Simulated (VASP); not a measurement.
# ZrVSi (P4/nmm) in VASP: notebook

Runs on ZrVSi. Level: r2SCAN. Tasks: single point.

Program: VASP 6.6.1. These are calculated values, not measurements. Logs are shortened: lines on timing, memory, paths and dates and some standing lists are left out, and cuts for length are marked.

## (1) The cell of the first run

It takes space group P4/nmm (No. 129, tetragonal). The conventional cell has a = 3.609 Å, b = 3.609 Å, c = 7.109 Å, α = 90.00°, β = 90.00°, γ = 90.00°. Zr (site symmetry 4mm) has 5 Si at 2.68 to 2.81 Å and 4 V at 3.13 Å and 8 Zr at 3.24 to 3.61 Å within 3.7 Å. V (site symmetry -4m2) has 4 Si at 2.51 Å and 4 V at 2.55 Å and 4 Zr at 3.13 Å within 3.3 Å. Si (site symmetry 4mm) has 4 V at 2.51 Å and 5 Zr at 2.68 to 2.81 Å within 3.3 Å.

## (2) Single point, r2SCAN

File POSCAR:

```
ZrVSi
1.0
    3.6091738906      0.0000000000      0.0000000000
    0.0000000000      3.6091738906      0.0000000000
    0.0000000000      0.0000000000      7.1086523990
Zr V Si
2 2 2
Direct
    0.5000000000      0.0000000000      0.6401556118
    0.0000000000      0.5000000000      0.3598443882
    0.0000000000      0.0000000000      0.0000000000
    0.5000000000      0.5000000000      0.0000000000
    0.5000000000      0.0000000000      0.2454627369
    0.0000000000      0.5000000000      0.7545372631
```

File INCAR.step1:

```
  ALGO = Normal
  EDIFF = 1E-4
  ENCUT = 520
  GGA = PE
  ISMEAR = 0
  LASPH = T
  LCHARG = F
  LREAL = F
  LWAVE = T
  NBANDS = 38
  NELM = 100
  PREC = Accurate
  SIGMA = 0.1
```

File INCAR.step2:

```
  ALGO = Normal
  EDIFF = 1E-6
  ENCUT = 520
  ISIF = 2
  ISMEAR = 0
  ISTART = 1
  LASPH = T
  LCHARG = F
  LMIXTAU = T
  LREAL = F
  LWAVE = F
  METAGGA = R2SCAN
  NBANDS = 38
  NELM = 100
  PREC = Accurate
  SIGMA = 0.1
```

File KPOINTS:

```
k-points
0
Gamma
  10 10 6
```

Potentials or basis: VASP PAW PBE potentials, release 64 (Zr_sv, V_sv, Si).

Launch:

```console
$ cat potpaw_PBE.64/Zr_sv/POTCAR potpaw_PBE.64/V_sv/POTCAR potpaw_PBE.64/Si/POTCAR > POTCAR
$ cp INCAR.step1 INCAR
$ mpirun -np 1 vasp_std > vasp.out
$ cp INCAR.step2 INCAR
$ mpirun -np 1 vasp_std > vasp.out
```

OUTCAR:

```text
EDIFF = 1E-6
   ENCUT = 520
   ISIF = 2
   ISMEAR = 0
   ISTART = 1
   LASPH = T
   LREAL = F
   METAGGA = R2SCAN
   NELM = 100
   PREC = Accurate

 ion  position               nearest neighbor table
   1  0.500  0.000  0.640-   6 2.68   6 2.68   6 2.68   6 2.68   5 2.81   3 3.13   3 3.13   4 3.13
                             4 3.13   2 3.24   2 3.24   2 3.24   2 3.24
   2  0.000  0.500  0.360-   5 2.68   5 2.68   5 2.68   5 2.68   6 2.81   3 3.13   4 3.13   4 3.13
                             3 3.13   1 3.24   1 3.24   1 3.24   1 3.24
   3  0.000  0.000  0.000-   5 2.51   6 2.51   6 2.51   5 2.51   4 2.55   4 2.55   4 2.55   4 2.55
                             1 3.13   2 3.13   2 3.13   1 3.13
   4  0.500  0.500  0.000-   5 2.51   6 2.51   5 2.51   6 2.51   3 2.55   3 2.55   3 2.55   3 2.55
                             2 3.13   1 3.13   2 3.13   1 3.13
   5  0.500  0.000  0.245-   3 2.51   4 2.51   4 2.51   3 2.51   2 2.68   2 2.68   2 2.68   2 2.68
                             1 2.81
   6  0.000  0.500  0.755-   3 2.51   4 2.51   3 2.51   4 2.51   1 2.68   1 2.68   1 2.68   1 2.68
                             2 2.81

  LATTYP: Found a simple tetragonal cell.
 ALAT       =     3.6091738906
 C/A-ratio  =     1.9696065123

  Lattice vectors:

 A1 = (   3.6091738906,   0.0000000000,   0.0000000000)
 A2 = (   0.0000000000,   3.6091738906,   0.0000000000)
 A3 = (   0.0000000000,   0.0000000000,   7.1086523990)

Analysis of symmetry for initial positions (statically):
=====================================================================
 Subroutine PRICEL returns:
 Original cell was already a primitive cell.

 Routine SETGRP: Setting up the symmetry group for a
 simple tetragonal supercell.

 Subroutine GETGRP returns: Found 16 space group operations
 (whereof  8 operations were pure point group operations)
 out of a pool of 16 trial point group operations.

The static configuration has the point symmetry D_2d.
 The point group associated with its full space group is D_4h.

Analysis of symmetry for dynamics (positions and initial velocities):
=====================================================================
 Subroutine PRICEL returns:
 Original cell was already a primitive cell.

 Routine SETGRP: Setting up the symmetry group for a
 simple tetragonal supercell.

 Subroutine GETGRP returns: Found 16 space group operations
 (whereof  8 operations were pure point group operations)
 out of a pool of 16 trial point group operations.

The dynamic configuration has the point symmetry D_2d.
 The point group associated with its full space group is D_4h.

 Subroutine INISYM returns: Found 16 space group operations
 (whereof  8 operations are pure point group operations),
 and found     1 'primitive' translations

----------------------------------------------------------------------------------------

                                     Primitive cell

  volume of cell :      92.5983

  direct lattice vectors                    reciprocal lattice vectors
     3.609173891  0.000000000  0.000000000     0.277071715  0.000000000  0.000000000
     0.000000000  3.609173891  0.000000000     0.000000000  0.277071715  0.000000000
     0.000000000  0.000000000  7.108652399     0.000000000  0.000000000  0.140673639

  length of vectors
     3.609173891  3.609173891  7.108652399     0.277071715  0.277071715  0.140673639

  position of ions in fractional coordinates (direct lattice)
     0.500000000  0.000000000  0.640155612
     0.000000000  0.500000000  0.359844388
     0.000000000  0.000000000  0.000000000
     0.500000000  0.500000000  0.000000000
     0.500000000  0.000000000  0.245462737
     0.000000000  0.500000000  0.754537263

  ion indices of the primitive-cell ions
   primitive index   ion index
                 1           1
                 2           2
                 3           3
                 4           4
                 5           5
                 6           6

----------------------------------------------------------------------------------------

 KPOINTS: k-points

Automatic generation of k-mesh.
 Grid dimensions read from file:
 generate k-points for:   10   10    6

 Generating k-lattice:

  Cartesian coordinates                     Fractional coordinates (reciprocal lattice)
     0.027707172  0.000000000  0.000000000     0.100000000  0.000000000  0.000000000
     0.000000000  0.027707172  0.000000000     0.000000000  0.100000000  0.000000000
     0.000000000  0.000000000  0.023445606     0.000000000  0.000000000  0.166666667

  Length of vectors
     0.027707172  0.027707172  0.023445606

  Shift w.r.t. Gamma in fractional coordinates (k-lattice)
     0.000000000  0.000000000  0.000000000

 Subroutine IBZKPT returns following result:
 ===========================================

 Found     84 irreducible k-points:

 Following reciprocal coordinates:
            Coordinates               Weight
  0.000000  0.000000  0.000000      1.000000
  0.100000  0.000000  0.000000      4.000000
  0.200000  0.000000  0.000000      4.000000
  0.300000  0.000000  0.000000      4.000000
  0.400000  0.000000  0.000000      4.000000
  0.500000  0.000000  0.000000      2.000000
[... 16 lines left out ...]
  0.100000  0.000000  0.166667      8.000000
  0.200000  0.000000  0.166667      8.000000
 [... further k-points ...]
   k-points           NKPTS =     84   k-points in BZ     NKDIM =     84   number of bands    NBANDS=     38
   number of dos      NEDOS =    301   number of ions     NIONS =      6
   total plane-waves  NPLWV =  42336
   dimension x,y,z NGX =    28 NGY =   28 NGZ =   54
   dimension x,y,z NGXF=    56 NGYF=   56 NGZF=  108
   ions per type =               2   2   2
   NGX,Y,Z   is equivalent  to a cutoff of  12.90, 12.90, 12.63 a.u.
   NGXF,Y,Z  is equivalent  to a cutoff of  25.79, 25.79, 25.26 a.u.
 SYSTEM =  unknown system
   PREC   = accura    normal or accurate (medium, high low for compatibility)
   ISTART =      1    job   : 0-new  1-cont  2-samecut
   ICHARG =      0    charge: 1-file 2-atom 10-const
   ISPIN  =      1    spin polarized calculation?
   LNONCOLLINEAR =      F non collinear calculations
   LSORBIT =      F    spin-orbit coupling
   LASPH  =      T    aspherical Exc in radial PAW
   ENCUT  =  520.0 eV  38.22 Ry    6.18 a.u.   6.71  6.71 13.22*2*pi/ulx,y,z
   NELM   =    100;   NELMIN=  2; NELMDL=  0     # of ELM steps
   EDIFF  = 0.1E-05   stopping-criterion for ELM
   LREAL  =      F    real-space projection
   EDIFFG = 0.1E-04   stopping-criterion for IOM
   NSW    =      0    number of steps for IOM
   IBRION =     -1    ionic relax: 0-MD 1-quasi-New 2-CG
   NFREE  =      0    steps in history (QN), initial steepest desc. (CG)
   ISIF   =      2    stress and relaxation
   ISYM   =      2    0-nonsym 1-usesym 2-fastsym
   POTIM  = 0.5000    time-step for ionic-motion
   TEBEG  =    0.0;   TEEND  =   0.0 temperature during run
   PSTRESS=    0.0 pullay stress
   NELECT =      58.0000    total number of electrons
   NUPDOWN=      -1.0000    fix difference up-down
   EMIN   =  10.00;   EMAX   =-10.00  energy-range for DOS
   EFERMI =   0.00;   METHOD = LEGACY
   ISMEAR =     0;   SIGMA  =   0.10  broadening in eV -4-tet -1-fermi 0-gaus
   EFERMI_NEDOS =   21; number of points for ismear=-14 and -15
   IALGO  =     38    algorithm
   IMIX   =      4    mixing-type and parameters
     AMIX     =   0.40;   BMIX     =  1.00
     AMIX_MAG =   1.60;   BMIX_MAG =  1.00
  volume/ion in A,a.u.               =      15.43       104.15
  Fermi-wavevector in a.u.,A,eV,Ry     =   1.400715  2.646968 26.694675  1.962003
  Thomas-Fermi vector in A             =   2.523648
   LORBIT       =      0    0 simple, 1 ext, 2 COOP (PROOUT), +10 PAW based schemes
   METAGGA = R2SCAN    functional components
   LHFCALC =     F    Hartree Fock is set to
   AEXX    =    0.0000 exact exchange contribution
   IVDW    =     0    specifies the selected vdW correction
   LEPSILON=     F    determine dielectric tensor
   LRPA    =     F    only Hartree local field effects (RPA)
 non-spin polarized calculation
 Gauss-broadening in eV      SIGMA  =   0.10
  energy-cutoff  :      520.00
  volume of cell :       92.60
 maximum number of plane-waves:      2517
 NGX is ok and might be reduce to    28
   NGX = 13   NGY = 13   NGZ = 27

 number of electron      58.0000005 magnetization

 Free energy of the ion-electron system (eV)
  ---------------------------------------------------
  ext. energy  EPLUGINS =         0.00000000
  ---------------------------------------------------
  free energy    TOTEN  =       -96.03027747 eV

  energy without entropy =      -96.01688442  energy(sigma->0) =      -96.02358094

 E-fermi :  10.2588     XC(G=0): -13.0078

 val. band max:       10.2458204554   @ k =   0.3000   0.3000   0.3333
 cond. band min:      10.2602908255   @ k =   0.0000   0.0000   0.0000
 fundamental gap:      0.0144703701
 Fermi energy:        10.2587625268

 k-point     1 :       0.0000    0.0000    0.0000
  band No.  band energies     occupation
      1     -56.2252      2.00000
      2     -56.0109      2.00000
      3     -39.5809      2.00000
      4     -39.4885      2.00000
      5     -29.1752      2.00000
      6     -29.1752      2.00000
[... 30 lines left out ...]
     37      13.2554      0.00000
     38      13.2556      0.00000

 k-point     2 :       0.1000    0.0000    0.0000
  band No.  band energies     occupation
      1     -56.2199      2.00000
      2     -56.0161      2.00000
      3     -39.5774      2.00000
      4     -39.4894      2.00000
      5     -29.1621      2.00000
      6     -29.1597      2.00000
[... 30 lines left out ...]
     37      13.2473      0.00000
     38      13.5252      0.00000
[... 859 lines left out ...]
     37      13.5272      0.00000
     38      13.5419      0.00000

 k-point    24 :       0.2000    0.0000    0.1667
  band No.  band energies     occupation
      1     -56.2046      2.00000
      2     -56.0311      2.00000
      3     -39.5675      2.00000
      4     -39.4925      2.00000
      5     -29.1233      2.00000
      6     -29.1146      2.00000
[... 30 lines left out ...]
     37      13.2579      0.00000
     38      13.6052      0.00000

 [... further k-points ...]

------------------------ aborting loop because EDIFF is reached ----------------------------------------

  FORCE on cell =-STRESS in cart. coord.  units (eV):
  Direction    XX          YY          ZZ          XY          YZ          ZX
  --------------------------------------------------------------------------------------
  -------------------------------------------------------------------------------------
  Total        5.8844477      5.8844477      5.8672053      0.0000000      0.0000000     -0.0000000
  in kB      101.8153832    101.8153832    101.5170470      0.0000000      0.0000000     -0.0000000
  external PRESSURE =     101.7159378 kB  Pullay stress =       0.0000000 kB

 VOLUME and BASIS-vectors are now :
 -----------------------------------------------------------------------------
  energy-cutoff  :      520.00
  volume of cell :       92.60
      direct lattice vectors                 reciprocal lattice vectors
     3.609173891  0.000000000  0.000000000     0.277071715  0.000000000  0.000000000
     0.000000000  3.609173891  0.000000000     0.000000000  0.277071715  0.000000000
     0.000000000  0.000000000  7.108652399     0.000000000  0.000000000  0.140673639

 POSITION                                       TOTAL-FORCE (eV/Angst)
 -----------------------------------------------------------------------------------
      1.80459      0.00000      4.55064        -0.000000      0.000000     -0.007999
      0.00000      1.80459      2.55801         0.000000      0.000000      0.007999
      0.00000      0.00000      0.00000         0.000000      0.000000      0.000000
      1.80459      1.80459      0.00000         0.000000     -0.000000      0.000000
      1.80459      0.00000      1.74491         0.000000      0.000000      0.015926
      0.00000      1.80459      5.36374         0.000000      0.000000     -0.015926
 -----------------------------------------------------------------------------------
    total drift:                                0.000000      0.000000     -0.000000

  FREE ENERGIE OF THE ION-ELECTRON SYSTEM (eV)
  ---------------------------------------------------
  free  energy   TOTEN  =       -96.0302774695 eV

  energy  without entropy=      -96.0168844180  energy(sigma->0) =      -96.02358094
```

Wall time 20 min (1 thread of Oxide Virtual Turin-like, shared host); peak memory 0.35 GiB.

Results:

```yaml
Free_energy: -96.0303 eV
Pressure: 10.2 GPa
Largest_force: 0.016 eV/Å
Band_gap_on_the_k_mesh: zero (bands 29 and 30 overlap by 1.41 eV)
```

Forces on the atoms (eV/Å):
```
Zr   0.000  0.000 -0.008
Zr   0.000  0.000  0.008
V    0.000  0.000  0.000
V    0.000  0.000  0.000
Si   0.000  0.000  0.016
Si   0.000  0.000 -0.016
```

Levels at points of the mesh, in eV from the Fermi level:
```
           k point  band 26  band 27  band 28  band 29  band 30  band 31  band 32  band 33
(0.00, 0.00, 0.00)    -1.00    -0.04     0.00     0.00     1.35     1.35     1.77     1.79
(0.50, 0.00, 0.00)    -1.36    -0.71    -0.71    -0.20    -0.20     0.93     0.93     1.41
(0.50, 0.50, 0.00)    -1.09    -0.93    -0.93    -0.65    -0.65     1.53     1.53     2.32
(0.00, 0.00, 0.50)    -1.09    -1.05    -0.35    -0.35     1.68     1.86     1.86     1.91
(0.50, 0.00, 0.50)    -1.41    -0.16    -0.16     0.20     0.20     0.43     0.43     1.43
(0.50, 0.50, 0.50)    -1.49    -1.10    -1.10    -0.71    -0.71     1.57     1.57     2.32
```

Caveat: the cell stands under pressure; the PAW data sets were made with another functional, which shifts forces and pressure a little.

## (3) Single point, r2SCAN

This run uses another cell than the first one, of 15.84 Å³/atom.

File POSCAR:

```
ZrVSi
1.0
    3.6420932158      0.0000000000      0.0000000000
    0.0000000000      3.6420932158      0.0000000000
    0.0000000000      0.0000000000      7.1662993361
Zr V Si
2 2 2
Direct
    0.5000000000      0.0000000000      0.6404929120
    0.0000000000      0.5000000000      0.3595070880
    0.0000000000      0.0000000000      0.0000000000
    0.5000000000      0.5000000000      0.0000000000
    0.5000000000      0.0000000000      0.2446502211
    0.0000000000      0.5000000000      0.7553497789
```

File INCAR.step1:

```
PREC = Accurate ; ENCUT = 520
ISMEAR = 0 ; SIGMA = 0.1
LREAL = F ; LASPH = T
NELM = 100 ; NBANDS = 38
GGA = PE ; ALGO = Normal
EDIFF = 1E-4 ; LWAVE = T
LCHARG = F
```

File INCAR.step2:

```
PREC = Accurate ; ENCUT = 520
EDIFF = 1E-6 ; ISMEAR = 0
SIGMA = 0.1 ; LREAL = F
LASPH = T ; NELM = 100
ALGO = Normal ; ISIF = 2
LWAVE = F ; LCHARG = F
METAGGA = R2SCAN ; LMIXTAU = T
NBANDS = 38 ; ISTART = 1
```

File KPOINTS:

```
regular mesh
0
Gamma
  10 10 6
```

Potentials or basis: VASP PAW PBE potentials, release 64 (Zr_sv, V_sv, Si).

Launch:

```console
$ cat potpaw_PBE.64/Zr_sv/POTCAR potpaw_PBE.64/V_sv/POTCAR potpaw_PBE.64/Si/POTCAR > POTCAR
$ cp INCAR.step1 INCAR
$ mpirun -np 1 vasp_std > vasp.out
$ cp INCAR.step2 INCAR
$ mpirun -np 1 vasp_std > vasp.out
```

It took 17 min on 1 thread of Oxide Virtual Turin-like, shared host; peak memory 0.36 GiB.

Results (log left out):

```yaml
Free_energy: -96.1472 eV
Pressure: 5.1 GPa
Largest_force: 0.023 eV/Å
Band_gap_on_the_k_mesh: zero (bands 29 and 30 overlap by 1.39 eV)
```

Forces on the atoms (eV/Å):
```
Zr   0.000  0.000 -0.004
Zr   0.000  0.000  0.004
V    0.000  0.000  0.000
V    0.000  0.000  0.000
Si   0.000  0.000  0.023
Si   0.000  0.000 -0.023
```

Levels at points of the mesh, in eV from the Fermi level:
```tsv
k point	band 25	band 26	band 27	band 28	band 29	band 30	band 31	band 32	band 33	band 34
(0.00, 0.00, 0.00)	-1.90	-0.99	-0.05	-0.05	0.00	1.30	1.30	1.73	1.75	2.61
(0.50, 0.00, 0.00)	-1.30	-1.30	-0.69	-0.69	-0.21	-0.21	0.91	0.91	1.37	1.37
(0.50, 0.50, 0.00)	-1.07	-1.07	-0.97	-0.97	-0.65	-0.65	1.49	1.49	2.24	2.24
(0.00, 0.00, 0.50)	-1.38	-1.04	-1.00	-0.39	-0.39	1.65	1.80	1.80	1.85	1.85
(0.50, 0.00, 0.50)	-1.40	-1.40	-0.16	-0.16	0.22	0.22	0.42	0.42	1.38	1.38
(0.50, 0.50, 0.50)	-1.48	-1.48	-1.07	-1.07	-0.71	-0.71	1.53	1.53	2.24	2.24
```

Caveat: the cell stands under pressure; the PAW data sets were made with another functional, which shifts forces and pressure a little.

The gap in the log of VASP goes by the Fermi energy; the results here count the filled bands.